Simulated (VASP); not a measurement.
# Li2Pd (P6/mmm) in VASP: single point with PBEsol

Aim: the single point of Li2Pd with PBEsol.

Everything below comes from runs of VASP 6.6.1. Logs are shortened: lines on timing, memory, paths and dates and some standing lists are left out, and cuts for length are marked.

### 1 The cell of the first run

Symmetry: P6/mmm, No. 191, hexagonal system. Conventional cell: a = 4.201 Å, b = 4.201 Å, c = 2.662 Å, α = 90.00°, β = 90.00°, γ = 120.00°. Within 3.2 Å of Li (site symmetry -6m2) lie 5 Li at 2.43 to 2.66 Å and 6 Pd at 2.77 Å. Within 3.5 Å of Pd (site symmetry 6/mmm) lie 2 Pd at 2.66 Å and 12 Li at 2.77 Å.

### 2 Single point, PBEsol

Contents of INCAR:

```
SYSTEM = Li2Pd
ALGO = Normal
EDIFF = 1E-7
ENCUT = 520
GGA = PS
ISIF = 2
ISMEAR = 0
LASPH = .True.
LCHARG = .True.
LELF = .True.
LREAL = .False.
LVHAR = .True.
LWAVE = .False.
NBANDS = 15
NELM = 60
PREC = Accurate
SIGMA = 0.15
```

Contents of KPOINTS:

```
k-points
0
Gamma
  12 12 16
  0 0 0
```

Contents of POSCAR:

```
Li2Pd
1.0
    4.2008551131      0.0000000000      0.0000000000
   -2.1004275565      3.6380472455      0.0000000000
    0.0000000000      0.0000000000      2.6621019849
Li Pd
2 1
Direct
    0.3333333333      0.6666666667      0.5000000000
    0.6666666667      0.3333333333      0.5000000000
    0.0000000000      0.0000000000      0.0000000000
```

Potentials or basis: VASP PAW PBE potentials, release 64 (Li_sv, Pd).

The run is started by

```bash
$ cat potpaw_PBE.64/Li_sv/POTCAR potpaw_PBE.64/Pd/POTCAR > POTCAR
$ mpirun -np 1 vasp_std > vasp.out
```

OUTCAR:

```text
SYSTEM = Li2Pd
   EDIFF = 1E-7
   ENCUT = 520
   GGA = PS
   ISIF = 2
   ISMEAR = 0
   LASPH = .True.
   LREAL = .False.
   NELM = 60
   PREC = Accurate

 ion  position               nearest neighbor table
   1  0.333  0.667  0.500-   2 2.43   2 2.43   2 2.43   3 2.77   3 2.77   3 2.77   3 2.77   3 2.77
                             3 2.77
   2  0.667  0.333  0.500-   1 2.43   1 2.43   1 2.43   3 2.77   3 2.77   3 2.77   3 2.77   3 2.77
                             3 2.77
   3  0.000  0.000  0.000-   1 2.77   2 2.77   1 2.77   2 2.77   1 2.77   1 2.77   2 2.77   2 2.77
                             2 2.77   2 2.77   1 2.77   1 2.77

  LATTYP: Found a hexagonal cell.
 ALAT       =     4.2008551131
 C/A-ratio  =     0.6337047847

  Lattice vectors:

 A1 = (   4.2008551131,   0.0000000000,   0.0000000000)
 A2 = (  -2.1004275565,   3.6380472455,   0.0000000000)
 A3 = (   0.0000000000,   0.0000000000,   2.6621019849)

Analysis of symmetry for initial positions (statically):
=====================================================================
 Subroutine PRICEL returns:
 Original cell was already a primitive cell.

 Routine SETGRP: Setting up the symmetry group for a
 hexagonal supercell.

 Subroutine GETGRP returns: Found 24 space group operations
 (whereof 24 operations were pure point group operations)
 out of a pool of 24 trial point group operations.

The static configuration has the point symmetry D_6h.

Analysis of symmetry for dynamics (positions and initial velocities):
=====================================================================
 Subroutine PRICEL returns:
 Original cell was already a primitive cell.

 Routine SETGRP: Setting up the symmetry group for a
 hexagonal supercell.

 Subroutine GETGRP returns: Found 24 space group operations
 (whereof 24 operations were pure point group operations)
 out of a pool of 24 trial point group operations.

The dynamic configuration has the point symmetry D_6h.

 Subroutine INISYM returns: Found 24 space group operations
 (whereof 24 operations are pure point group operations),
 and found     1 'primitive' translations

----------------------------------------------------------------------------------------

                                     Primitive cell

  volume of cell :      40.6847

  direct lattice vectors                    reciprocal lattice vectors
     4.200855113  0.000000000  0.000000000     0.238046772  0.137436368  0.000000000
    -2.100427557  3.638047246  0.000000000     0.000000000  0.274872736  0.000000000
     0.000000000  0.000000000  2.662101985     0.000000000  0.000000000  0.375643009

  length of vectors
     4.200855113  4.200855113  2.662101985     0.274872736  0.274872736  0.375643009

  position of ions in fractional coordinates (direct lattice)
     0.333333333  0.666666667  0.500000000
     0.666666667  0.333333333  0.500000000
     0.000000000  0.000000000  0.000000000

  ion indices of the primitive-cell ions
   primitive index   ion index
                 1           1
                 2           2
                 3           3

----------------------------------------------------------------------------------------

 KPOINTS: k-points

Automatic generation of k-mesh.
 Grid dimensions read from file:
 generate k-points for:   12   12   16

 Generating k-lattice:

  Cartesian coordinates                     Fractional coordinates (reciprocal lattice)
     0.019837231  0.011453031  0.000000000     0.083333333  0.000000000  0.000000000
     0.000000000  0.022906061  0.000000000     0.000000000  0.083333333  0.000000000
     0.000000000  0.000000000  0.023477688     0.000000000  0.000000000  0.062500000

  Length of vectors
     0.022906061  0.022906061  0.023477688

  Shift w.r.t. Gamma in fractional coordinates (k-lattice)
     0.000000000  0.000000000  0.000000000

 Subroutine IBZKPT returns following result:
 ===========================================

 Found    171 irreducible k-points:

 Following reciprocal coordinates:
            Coordinates               Weight
  0.000000  0.000000  0.000000      1.000000
  0.083333  0.000000  0.000000      6.000000
  0.166667  0.000000  0.000000      6.000000
  0.250000  0.000000  0.000000      6.000000
  0.333333  0.000000  0.000000      6.000000
  0.416667  0.000000  0.000000      6.000000
[... 16 lines left out ...]
  0.250000  0.000000  0.062500     12.000000
  0.333333  0.000000  0.062500     12.000000
 [... further k-points ...]
   k-points           NKPTS =    171   k-points in BZ     NKDIM =    171   number of bands    NBANDS=     15
   number of dos      NEDOS =    301   number of ions     NIONS =      3
   total plane-waves  NPLWV =  20480
   dimension x,y,z NGX =    32 NGY =   32 NGZ =   20
   dimension x,y,z NGXF=    64 NGYF=   64 NGZF=   40
   ions per type =               2   1
   NGX,Y,Z   is equivalent  to a cutoff of  12.66, 12.66, 12.49 a.u.
   NGXF,Y,Z  is equivalent  to a cutoff of  25.33, 25.33, 24.98 a.u.
 SYSTEM =  Li2Pd
   PREC   = accura    normal or accurate (medium, high low for compatibility)
   ISTART =      0    job   : 0-new  1-cont  2-samecut
   ICHARG =      2    charge: 1-file 2-atom 10-const
   ISPIN  =      1    spin polarized calculation?
   LNONCOLLINEAR =      F non collinear calculations
   LSORBIT =      F    spin-orbit coupling
   LASPH  =      T    aspherical Exc in radial PAW
   ENCUT  =  520.0 eV  38.22 Ry    6.18 a.u.   7.81  7.81  4.95*2*pi/ulx,y,z
   NELM   =     60;   NELMIN=  2; NELMDL= -5     # of ELM steps
   EDIFF  = 0.1E-06   stopping-criterion for ELM
   LREAL  =      F    real-space projection
   EDIFFG = 0.1E-05   stopping-criterion for IOM
   NSW    =      0    number of steps for IOM
   IBRION =     -1    ionic relax: 0-MD 1-quasi-New 2-CG
   NFREE  =      0    steps in history (QN), initial steepest desc. (CG)
   ISIF   =      2    stress and relaxation
   ISYM   =      2    0-nonsym 1-usesym 2-fastsym
   POTIM  = 0.5000    time-step for ionic-motion
   TEBEG  =    0.0;   TEEND  =   0.0 temperature during run
   PSTRESS=    0.0 pullay stress
   NELECT =      16.0000    total number of electrons
   NUPDOWN=      -1.0000    fix difference up-down
   EMIN   =  10.00;   EMAX   =-10.00  energy-range for DOS
   EFERMI =   0.00;   METHOD = LEGACY
   ISMEAR =     0;   SIGMA  =   0.15  broadening in eV -4-tet -1-fermi 0-gaus
   EFERMI_NEDOS =   21; number of points for ismear=-14 and -15
   IALGO  =     38    algorithm
   IMIX   =      4    mixing-type and parameters
     AMIX     =   0.40;   BMIX     =  1.00
     AMIX_MAG =   1.60;   BMIX_MAG =  1.00
  volume/ion in A,a.u.               =      13.56        91.52
  Fermi-wavevector in a.u.,A,eV,Ry     =   1.199420  2.266575 19.573451  1.438608
  Thomas-Fermi vector in A             =   2.335283
   LORBIT       =      0    0 simple, 1 ext, 2 COOP (PROOUT), +10 PAW based schemes
   GGA     = PS    functional components
   LHFCALC =     F    Hartree Fock is set to
   AEXX    =    0.0000 exact exchange contribution
   IVDW    =     0    specifies the selected vdW correction
   LEPSILON=     F    determine dielectric tensor
   LRPA    =     F    only Hartree local field effects (RPA)
 non-spin polarized calculation
 Gauss-broadening in eV      SIGMA  =   0.15
  energy-cutoff  :      520.00
  volume of cell :       40.68
 maximum number of plane-waves:      1113
 NGX is ok and might be reduce to    32
   NGX = 15   NGY = 15   NGZ =  9

 number of electron      15.9999982 magnetization

 Free energy of the ion-electron system (eV)
  ---------------------------------------------------
  ext. energy  EPLUGINS =         0.00000000
  ---------------------------------------------------
  free energy    TOTEN  =       -10.89775342 eV

  energy without entropy =      -10.89119776  energy(sigma->0) =      -10.89447559

 E-fermi :   4.7250     XC(G=0): -10.0854

 val. band max:        4.6886972080   @ k =   0.3333   0.0000   0.0000
 cond. band min:       4.7733067330   @ k =   0.4167   0.0000   0.1875
 fundamental gap:      0.0846095251
 Fermi energy:         4.7249640460

 k-point     1 :       0.0000    0.0000    0.0000
  band No.  band energies     occupation
      1     -40.4393      2.00000
      2     -40.3309      2.00000
      3      -0.5898      2.00000
      4       0.8396      2.00000
      5       1.6463      2.00000
      6       1.6463      2.00000
      7       3.6610      2.00000
      8       3.6610      2.00000
      9       8.8138      0.00000
     10       8.8138      0.00000
     11      10.2798      0.00000
     12      10.2798      0.00000
     13      13.8828      0.00000
     14      15.1793      0.00000
     15      16.6658      0.00000

 k-point     2 :       0.0833    0.0000    0.0000
  band No.  band energies     occupation
      1     -40.4377      2.00000
      2     -40.3326      2.00000
      3      -0.5409      2.00000
      4       0.8561      2.00000
      5       1.6451      2.00000
      6       1.6857      2.00000
      7       3.6552      2.00000
      8       3.6598      2.00000
      9       8.1155      0.00000
     10       8.2871      0.00000
     11      10.7815      0.00000
     12      10.9025      0.00000
     13      14.0365      0.00000
     14      15.4418      0.00000
     15      16.7653      0.00000

 k-point     3 :       0.1667    0.0000    0.0000
  band No.  band energies     occupation
      1     -40.4328      2.00000
      2     -40.3372      2.00000
      3      -0.4052      2.00000
      4       0.9105      2.00000
      5       1.6491      2.00000
      6       1.8002      2.00000
      7       3.6398      2.00000
      8       3.6568      2.00000
      9       6.9577      0.00000
     10       7.4596      0.00000
     11      11.3431      0.00000
     12      12.0224      0.00000
     13      14.4905      0.00000
     14      16.2348      0.00000
     15      17.0585      0.00000

 k-point     4 :       0.2500    0.0000    0.0000
  band No.  band energies     occupation
      1     -40.4252      2.00000
      2     -40.3445      2.00000
      3      -0.2203      2.00000
      4       1.0124      2.00000
      5       1.6881      2.00000
      6       1.9760      2.00000
      7       3.6190      2.00000
      8       3.6527      2.00000
      9       5.7853      0.00000
     10       6.6857      0.00000
     11      11.6335      0.00000
     12      13.2974      0.00000
     13      15.1576      0.00000
     14      17.4873      0.00000
     15      17.5301      0.00000
[... 307 lines left out ...]
 k-point    22 :       0.1667    0.0000    0.0625
  band No.  band energies     occupation
      1     -40.4316      2.00000
      2     -40.3362      2.00000
      3      -0.3017      2.00000
      4       0.9717      2.00000
      5       1.6768      2.00000
      6       1.8279      2.00000
      7       3.4970      2.00000
      8       3.5136      2.00000
      9       7.1132      0.00000
     10       7.6271      0.00000
     11      11.3751      0.00000
     12      12.0940      0.00000
     13      14.3963      0.00000
     14      15.7532      0.00000
     15      17.0048      0.00000

 k-point    23 :       0.2500    0.0000    0.0625
  band No.  band energies     occupation
      1     -40.4241      2.00000
      2     -40.3435      2.00000
      3      -0.1077      2.00000
      4       1.0657      2.00000
      5       1.7112      2.00000
      6       1.9998      2.00000
      7       3.4643      2.00000
      8       3.4984      2.00000
      9       5.9453      0.00000
     10       6.8660      0.00000
     11      11.6460      0.00000
     12      13.3729      0.00000
     13      15.0368      0.00000
     14      16.5677      0.00000
     15      17.8701      0.00000

 k-point    24 :       0.3333    0.0000    0.0625
  band No.  band energies     occupation
      1     -40.4149      2.00000
      2     -40.3526      2.00000
      3       0.0744      2.00000
      4       1.1873      2.00000
      5       1.8584      2.00000
      6       2.2031      2.00000
      7       3.4151      2.00000
      8       3.4767      2.00000
      9       4.8768      0.15236
     10       6.2436      0.00000
     11      11.7647      0.00000
     12      14.7547      0.00000
     13      15.7800      0.00000
     14      17.2237      0.00000
     15      19.1915      0.00000

 [... further k-points ...]

------------------------ aborting loop because EDIFF is reached ----------------------------------------

  FORCE on cell =-STRESS in cart. coord.  units (eV):
  Direction    XX          YY          ZZ          XY          YZ          ZX
  --------------------------------------------------------------------------------------
  -------------------------------------------------------------------------------------
  Total       -0.0113136     -0.0113136     -0.0452965     -0.0000000      0.0000000      0.0000000
  in kB       -0.4455319     -0.4455319     -1.7837941     -0.0000000      0.0000000      0.0000000
  external PRESSURE =      -0.8916193 kB  Pullay stress =       0.0000000 kB

 VOLUME and BASIS-vectors are now :
 -----------------------------------------------------------------------------
  energy-cutoff  :      520.00
  volume of cell :       40.68
      direct lattice vectors                 reciprocal lattice vectors
     4.200855113  0.000000000  0.000000000     0.238046772  0.137436368  0.000000000
    -2.100427557  3.638047246  0.000000000     0.000000000  0.274872736  0.000000000
     0.000000000  0.000000000  2.662101985     0.000000000  0.000000000  0.375643009

 POSITION                                       TOTAL-FORCE (eV/Angst)
 -----------------------------------------------------------------------------------
     -0.00000      2.42536      1.33105        -0.000000      0.000000      0.000000
      2.10043      1.21268      1.33105        -0.000000      0.000000      0.000000
      0.00000      0.00000      0.00000         0.000000      0.000000      0.000000
 -----------------------------------------------------------------------------------
    total drift:                                0.000000     -0.000000     -0.000000

  FREE ENERGIE OF THE ION-ELECTRON SYSTEM (eV)
  ---------------------------------------------------
  free  energy   TOTEN  =       -10.8977534196 eV

  energy  without entropy=      -10.8911977590  energy(sigma->0) =      -10.89447559
```

Wall time 2.4 min (1 thread of AMD EPYC 7R43 (Zen 3), shared host); peak memory 0.19 GiB.

What came out:

```yaml
Free_energy: -10.8978 eV
Band_gap_on_the_k_mesh: zero (bands 8 and 9 overlap by 2.56 eV)
```

Caveat: the cutoff is under 1.25 times the usual one of these potentials, so pressure, stress and relaxed cells hold a basis-set (Pulay) error; the PAW data sets were made with another functional, which shifts forces and pressure a little.
